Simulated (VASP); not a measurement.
# Ta2Ni (I4/mcm) in VASP: single point with PBEsol+U

Aim: the single point of Ta2Ni with PBEsol+U.

All numbers are computed with VASP 6.6.1; they aren't measurements. Logs are shortened: lines on timing, memory, paths and dates and some standing lists are left out, and cuts for length are marked.

## (1) The cell of the first run

The structure is tetragonal, space group I4/mcm (No. 140). Conventional cell: a = 6.216 Å, b = 6.216 Å, c = 4.872 Å, α = 90.00°, β = 90.00°, γ = 90.00°. Within 3.5 Å of Ta (site symmetry m2m) lie 4 Ni at 2.64 Å and 11 Ta at 2.78 to 3.31 Å. Within 3.2 Å of Ni (site symmetry 422) lie 2 Ni at 2.44 Å and 8 Ta at 2.64 Å.

## (2) Single point, PBEsol+U, collinear spin, ferromagnetic start

Contents of INCAR:

```
SYSTEM = Ta2Ni
ALGO = Normal
EDIFF = 1E-6
ENCUT = 600
GGA = PS
GGA_COMPAT = .False.
ISIF = 2
ISMEAR = -1
ISPIN = 2
LASPH = .True.
LCHARG = .False.
LDAU = .True.
LDAUJ = 0 0
LDAUL = -1 2
LDAUPRINT = 1
LDAUTYPE = 2
LDAUU = 0 5
LMAXMIX = 4
LORBIT = 11
LREAL = .False.
LWAVE = .False.
MAGMOM = 0 0 0 0 3 3
NBANDS = 45
NELM = 200
PREC = Accurate
SIGMA = 0.1
```

Contents of KPOINTS:

```
k-points
0
Gamma
  6 6 6
  0 0 0
```

Contents of POSCAR:

```
Ta2Ni
1.0
   -3.1080000000      3.1080000000      2.4360000000
    3.1080000000     -3.1080000000      2.4360000000
    3.1080000000      3.1080000000     -2.4360000000
Ta Ni
4 2
Direct
    0.1580000000      0.6580000000      0.8160000000
    0.6580000000      0.8420000000      0.5000000000
    0.8420000000      0.3420000000      0.1840000000
    0.3420000000      0.1580000000      0.5000000000
    0.7500000000      0.7500000000      0.0000000000
    0.2500000000      0.2500000000      0.0000000000
```

Potentials or basis: VASP PAW PBE potentials, release 64 (Ta_pv, Ni).

Command:

```
cat potpaw_PBE.64/Ta_pv/POTCAR potpaw_PBE.64/Ni/POTCAR > POTCAR
mpirun -np 1 vasp_std > vasp.out
```

OUTCAR:

```text
SYSTEM = Ta2Ni
   EDIFF = 1E-6
   ENCUT = 600
   GGA = PS
   ISIF = 2
   ISMEAR = -1
   ISPIN = 2
   LASPH = .True.
   LORBIT = 11
   LREAL = .False.
   NELM = 200
   PREC = Accurate

 ion  position               nearest neighbor table
   1  0.158  0.658  0.816-   5 2.64   6 2.64   5 2.64   6 2.64   3 2.78   3 2.92   3 2.92   2 3.13
                             4 3.13   4 3.13   2 3.13   4 3.31   2 3.31   2 3.31   4 3.31
   2  0.658  0.842  0.500-   6 2.64   5 2.64   5 2.64   6 2.64   4 2.78   4 2.92   4 2.92   1 3.13
                             3 3.13   1 3.13   3 3.13   1 3.31   3 3.31   1 3.31   3 3.31
   3  0.842  0.342  0.184-   5 2.64   6 2.64   5 2.64   6 2.64   1 2.78   1 2.92   1 2.92   4 3.13
                             2 3.13   2 3.13   4 3.13   2 3.31   4 3.31   4 3.31   2 3.31
   4  0.342  0.158  0.500-   5 2.64   6 2.64   6 2.64   5 2.64   2 2.78   2 2.92   2 2.92   1 3.13
                             3 3.13   1 3.13   3 3.13   1 3.31   3 3.31   3 3.31   1 3.31
   5  0.750  0.750  0.000-   6 2.44   6 2.44   1 2.64   2 2.64   3 2.64   4 2.64   2 2.64   4 2.64
                             1 2.64   3 2.64
   6  0.250  0.250  0.000-   5 2.44   5 2.44   1 2.64   3 2.64   4 2.64   3 2.64   4 2.64   1 2.64
                             2 2.64   2 2.64

  LATTYP: Found a body centered tetragonal cell.
 ALAT       =     6.2160000000
 C/A-ratio  =     0.7837837838

  Lattice vectors:

 A1 = (  -3.1080000000,   3.1080000000,   2.4360000000)
 A2 = (   3.1080000000,  -3.1080000000,   2.4360000000)
 A3 = (   3.1080000000,   3.1080000000,  -2.4360000000)

Analysis of symmetry for initial positions (statically):
=====================================================================
 Subroutine PRICEL returns:
 Original cell was already a primitive cell.

 Routine SETGRP: Setting up the symmetry group for a
 body centered tetragonal supercell.

 Subroutine GETGRP returns: Found 16 space group operations
 (whereof  8 operations were pure point group operations)
 out of a pool of 16 trial point group operations.

The static configuration has the point symmetry C_4h.
 The point group associated with its full space group is D_4h.

Analysis of symmetry for dynamics (positions and initial velocities):
=====================================================================
 Subroutine PRICEL returns:
 Original cell was already a primitive cell.

 Routine SETGRP: Setting up the symmetry group for a
 body centered tetragonal supercell.

 Subroutine GETGRP returns: Found 16 space group operations
 (whereof  8 operations were pure point group operations)
 out of a pool of 16 trial point group operations.

The dynamic configuration has the point symmetry C_4h.
 The point group associated with its full space group is D_4h.

Analysis of structural, dynamic, and magnetic symmetry:
=====================================================================
 Subroutine PRICEL returns:
 Original cell was already a primitive cell.

 Routine SETGRP: Setting up the symmetry group for a
 body centered tetragonal supercell.

 Subroutine GETGRP returns: Found 16 space group operations
 (whereof  8 operations were pure point group operations)
 out of a pool of 16 trial point group operations.

The overall configuration has the point symmetry C_4h.
 The point group associated with its full space group is D_4h.

 Subroutine INISYM returns: Found 16 space group operations
 (whereof  8 operations are pure point group operations),
 and found     1 'primitive' translations

----------------------------------------------------------------------------------------

                                     Primitive cell

  volume of cell :      94.1238

  direct lattice vectors                    reciprocal lattice vectors
    -3.108000000  3.108000000  2.436000000     0.000000000  0.160875161  0.205254516
     3.108000000 -3.108000000  2.436000000     0.160875161  0.000000000  0.205254516
     3.108000000  3.108000000 -2.436000000     0.160875161  0.160875161  0.000000000

  length of vectors
     5.025278500  5.025278500  5.025278500     0.260787717  0.260787717  0.227511834

  position of ions in fractional coordinates (direct lattice)
     0.158000000  0.658000000  0.816000000
     0.658000000  0.842000000  0.500000000
     0.842000000  0.342000000  0.184000000
     0.342000000  0.158000000  0.500000000
[... 118 lines left out ...]
 spin polarized calculation
  energy-cutoff  :      600.00
  volume of cell :       94.12
 maximum number of plane-waves:      3178
   NGX = 21   NGY = 21   NGZ = 21

 number of electron      64.0000001 magnetization      -0.0641634

atom =   5  type =  2  l = 2

 onsite density matrix

spin component  1

  0.8466 -0.0000  0.0000 -0.0000  0.0000
 -0.0000  0.8866  0.0000 -0.0000 -0.0000
  0.0000  0.0000  0.8030  0.0000  0.0000
 -0.0000 -0.0000  0.0000  0.8866  0.0000
  0.0000 -0.0000  0.0000  0.0000  0.8748

spin component  2

  0.8466 -0.0000  0.0000 -0.0000  0.0000
 -0.0000  0.8866  0.0000 -0.0000 -0.0000
  0.0000  0.0000  0.8026  0.0000  0.0000
 -0.0000 -0.0000  0.0000  0.8866  0.0000
  0.0000 -0.0000  0.0000  0.0000  0.8748

 occupancies and eigenvectors

  o =  0.8026  v =  0.0000  0.0000  0.0000  0.0000  0.0000  0.0000  0.0000 -1.0000  0.0000  0.0000      0.0000  0.0000  0.0000  0.0000  0.0000  0.0000  0.0000  0.0000  0.0000  0.0000
  o =  0.8030  v =  0.0000  0.0000  1.0000  0.0000 -0.0000  0.0000  0.0000  0.0000  0.0000  0.0000      0.0000  0.0000  0.0000  0.0000  0.0000  0.0000  0.0000  0.0000  0.0000  0.0000
  o =  0.8466  v =  0.0000  0.0000  0.0000  0.0000  0.0000  1.0000  0.0000  0.0000  0.0000  0.0000      0.0000  0.0000  0.0000  0.0000  0.0000  0.0000  0.0000  0.0000  0.0000  0.0000
  o =  0.8466  v =  1.0000  0.0000  0.0000  0.0000  0.0000  0.0000  0.0000  0.0000  0.0000  0.0000      0.0000  0.0000  0.0000  0.0000  0.0000  0.0000  0.0000  0.0000  0.0000  0.0000
  o =  0.8748  v =  0.0000  0.0000  0.0000  0.0000  0.0000  0.0000 -0.0000  0.0000  0.0000  1.0000      0.0000  0.0000  0.0000  0.0000  0.0000  0.0000  0.0000  0.0000  0.0000  0.0000
  o =  0.8748  v =  0.0000 -0.0000 -0.0000  0.0000 -1.0000  0.0000  0.0000  0.0000  0.0000  0.0000      0.0000  0.0000  0.0000  0.0000  0.0000  0.0000  0.0000  0.0000  0.0000  0.0000
  o =  0.8866  v =  0.0000  0.0591  0.0000 -0.9983 -0.0000  0.0000  0.0000  0.0000  0.0000  0.0000      0.0000  0.0000  0.0000  0.0000  0.0000  0.0000  0.0000  0.0000  0.0000  0.0000
  o =  0.8866  v =  0.0000 -0.9983  0.0000 -0.0591  0.0000  0.0000  0.0000  0.0000  0.0000  0.0000      0.0000  0.0000  0.0000  0.0000  0.0000  0.0000  0.0000  0.0000  0.0000  0.0000
  o =  0.8866  v =  0.0000  0.0000  0.0000  0.0000  0.0000  0.0000 -0.9999 -0.0000  0.0162 -0.0000      0.0000  0.0000  0.0000  0.0000  0.0000  0.0000  0.0000  0.0000  0.0000  0.0000
  o =  0.8866  v =  0.0000  0.0000  0.0000  0.0000  0.0000  0.0000 -0.0162 -0.0000 -0.9999  0.0000      0.0000  0.0000  0.0000  0.0000  0.0000  0.0000  0.0000  0.0000  0.0000  0.0000

atom =   6  type =  2  l = 2

 onsite density matrix

spin component  1

  0.8466 -0.0000  0.0000 -0.0000 -0.0000
 -0.0000  0.8866  0.0000 -0.0000 -0.0000
  0.0000  0.0000  0.8030  0.0000  0.0000
 -0.0000 -0.0000  0.0000  0.8866  0.0000
 -0.0000 -0.0000  0.0000  0.0000  0.8748

spin component  2

  0.8466 -0.0000  0.0000 -0.0000 -0.0000
 -0.0000  0.8866  0.0000 -0.0000 -0.0000
  0.0000  0.0000  0.8026  0.0000  0.0000
 -0.0000 -0.0000  0.0000  0.8866  0.0000
 -0.0000 -0.0000  0.0000  0.0000  0.8748

 occupancies and eigenvectors

  o =  0.8026  v =  0.0000  0.0000  0.0000  0.0000  0.0000  0.0000  0.0000  1.0000  0.0000 -0.0000      0.0000  0.0000  0.0000  0.0000  0.0000  0.0000  0.0000  0.0000  0.0000  0.0000
  o =  0.8030  v =  0.0000 -0.0000  1.0000 -0.0000 -0.0000  0.0000  0.0000  0.0000  0.0000  0.0000      0.0000  0.0000  0.0000  0.0000  0.0000  0.0000  0.0000  0.0000  0.0000  0.0000
  o =  0.8466  v =  0.0000  0.0000  0.0000  0.0000  0.0000  1.0000  0.0000  0.0000  0.0000  0.0000      0.0000  0.0000  0.0000  0.0000  0.0000  0.0000  0.0000  0.0000  0.0000  0.0000
  o =  0.8466  v =  1.0000  0.0000  0.0000  0.0000  0.0000  0.0000  0.0000  0.0000  0.0000  0.0000      0.0000  0.0000  0.0000  0.0000  0.0000  0.0000  0.0000  0.0000  0.0000  0.0000
  o =  0.8748  v =  0.0000  0.0000  0.0000  0.0000  0.0000  0.0000 -0.0000 -0.0000  0.0000 -1.0000      0.0000  0.0000  0.0000  0.0000  0.0000  0.0000  0.0000  0.0000  0.0000  0.0000
  o =  0.8748  v =  0.0000 -0.0000  0.0000  0.0000  1.0000  0.0000  0.0000  0.0000  0.0000  0.0000      0.0000  0.0000  0.0000  0.0000  0.0000  0.0000  0.0000  0.0000  0.0000  0.0000
  o =  0.8866  v =  0.0000 -0.9992 -0.0000 -0.0395 -0.0000  0.0000  0.0000  0.0000  0.0000  0.0000      0.0000  0.0000  0.0000  0.0000  0.0000  0.0000  0.0000  0.0000  0.0000  0.0000
  o =  0.8866  v =  0.0000  0.0395  0.0000 -0.9992  0.0000  0.0000  0.0000  0.0000  0.0000  0.0000      0.0000  0.0000  0.0000  0.0000  0.0000  0.0000  0.0000  0.0000  0.0000  0.0000
  o =  0.8866  v =  0.0000  0.0000  0.0000  0.0000  0.0000  0.0000 -0.0125 -0.0000  0.9999  0.0000      0.0000  0.0000  0.0000  0.0000  0.0000  0.0000  0.0000  0.0000  0.0000  0.0000
  o =  0.8866  v =  0.0000  0.0000  0.0000  0.0000  0.0000  0.0000 -0.9999  0.0000 -0.0125  0.0000      0.0000  0.0000  0.0000  0.0000  0.0000  0.0000  0.0000  0.0000  0.0000  0.0000

 number of electron      64.0000001 magnetization       0.0006008

 Free energy of the ion-electron system (eV)
  ---------------------------------------------------
  ext. energy  EPLUGINS =         0.00000000
  ---------------------------------------------------
  free energy    TOTEN  =       -57.50220884 eV

  energy without entropy =      -57.30320195  energy(sigma->0) =      -57.40270540

 E-fermi :   6.3904     XC(G=0): -12.8669

 val. band max:        6.3891251300   @ k =   0.0000   0.0000   0.0000
 cond. band min:       6.3913117935   @ k =   0.0000   0.0000   0.0000
 fundamental gap:      0.0021866635
 Fermi energy:         6.3903614698

 spin component 1

 k-point     1 :       0.0000    0.0000    0.0000
  band No.  band energies     occupation
      1     -28.0960      1.00000
      2     -28.0832      1.00000
      3     -27.9478      1.00000
      4     -27.9478      1.00000
      5     -27.8850      1.00000
      6     -27.8850      1.00000
[... 2249 lines left out ...]
     43      10.7304      0.00000
     44      11.0504      0.00000

 [... further k-points ...]

 [bands above 44 left out]

------------------------ aborting loop because EDIFF is reached ----------------------------------------

  FORCE on cell =-STRESS in cart. coord.  units (eV):
  Direction    XX          YY          ZZ          XY          YZ          ZX
  --------------------------------------------------------------------------------------
  -------------------------------------------------------------------------------------
  Total       -5.9216238     -5.9216238     -6.4143998      0.0000000      0.0000000      0.0000000
  in kB     -100.7980437   -100.7980437   -109.1860894      0.0000000      0.0000000      0.0000000
  external PRESSURE =    -103.5940589 kB  Pullay stress =       0.0000000 kB

 VOLUME and BASIS-vectors are now :
 -----------------------------------------------------------------------------
  energy-cutoff  :      600.00
  volume of cell :       94.12
      direct lattice vectors                 reciprocal lattice vectors
    -3.108000000  3.108000000  2.436000000     0.000000000  0.160875161  0.205254516
     3.108000000 -3.108000000  2.436000000     0.160875161  0.000000000  0.205254516
     3.108000000  3.108000000 -2.436000000     0.160875161  0.160875161  0.000000000

 POSITION                                       TOTAL-FORCE (eV/Angst)
 -----------------------------------------------------------------------------------
      4.09013      0.98213      0.00000         0.155505      0.155505      0.000000
      2.12587      0.98213      2.43600        -0.155505      0.155505     -0.000000
     -0.98213      2.12587      2.43600        -0.155505     -0.155505     -0.000000
      0.98213      2.12587      0.00000         0.155505     -0.155505     -0.000000
      0.00000      0.00000      3.65400         0.000000      0.000000     -0.000000
      0.00000      0.00000      1.21800        -0.000000      0.000000     -0.000000
 -----------------------------------------------------------------------------------
    total drift:                               -0.000000     -0.000000      0.000000

  FREE ENERGIE OF THE ION-ELECTRON SYSTEM (eV)
  ---------------------------------------------------
  free  energy   TOTEN  =       -57.5022088402 eV

  energy  without entropy=      -57.3032019525  energy(sigma->0) =      -57.40270540

 total charge

# of ion       s       p       d       tot
------------------------------------------
    1        0.361   6.176   2.254   8.792
    2        0.361   6.176   2.254   8.792
    3        0.361   6.176   2.254   8.792
    4        0.361   6.176   2.254   8.792
    5        0.585   0.614   8.562   9.761
    6        0.585   0.614   8.562   9.761
--------------------------------------------------
tot          2.616  25.931  26.140  54.687

 magnetization (x)

# of ion       s       p       d       tot
------------------------------------------
    1       -0.000  -0.000  -0.000  -0.000
    2       -0.000  -0.000  -0.000  -0.000
    3       -0.000  -0.000  -0.000  -0.000
    4       -0.000  -0.000  -0.000  -0.000
    5        0.000  -0.000   0.000   0.000
    6        0.000  -0.000   0.000   0.000
--------------------------------------------------
tot          0.000  -0.000   0.001   0.001
```

It took 8.4 min on 1 thread of Intel Xeon 8259CL, shared host; peak memory 0.44 GiB.

Results:

| Quantity | Value |
| --- | --- |
| Free energy | -57.5022 eV |
| Pressure | -10.4 GPa |
| Largest force | 0.220 eV/Å |
| Band gap on the k mesh | zero (filled and empty bands overlap) |
| Net moment | 0.00 μB per cell |
| Valence electrons inside the program's atomic spheres | Ta 8.79; Ni 9.76 |

Forces in eV/Å, atoms in the order of the input:
```
Ta   0.156  0.156  0.000
Ta  -0.156  0.156  0.000
Ta  -0.156 -0.156  0.000
Ta   0.156 -0.156  0.000
Ni   0.000  0.000  0.000
Ni   0.000  0.000  0.000
```

Eigenvalues of the final occupation matrices:
| site | spin | trace | eigenvalues |
| --- | --- | --- | --- |
| site 5 d | 1 | 4.30 | 0.80 0.85 0.87 0.89 0.89 |
| site 5 d | 2 | 4.30 | 0.80 0.85 0.87 0.89 0.89 |
| site 6 d | 1 | 4.30 | 0.80 0.85 0.87 0.89 0.89 |
| site 6 d | 2 | 4.30 | 0.80 0.85 0.87 0.89 0.89 |

Caveat: the cell stands under tension; the moments typed at the start vanished in this run; the PAW data sets were made with another functional, which shifts forces and pressure a little; spin-orbit coupling is left out, which moves the levels of the heavy elements; the U is typed as a test and isn't derived for this compound. The state reached can hang on the start; a lower one may exist.
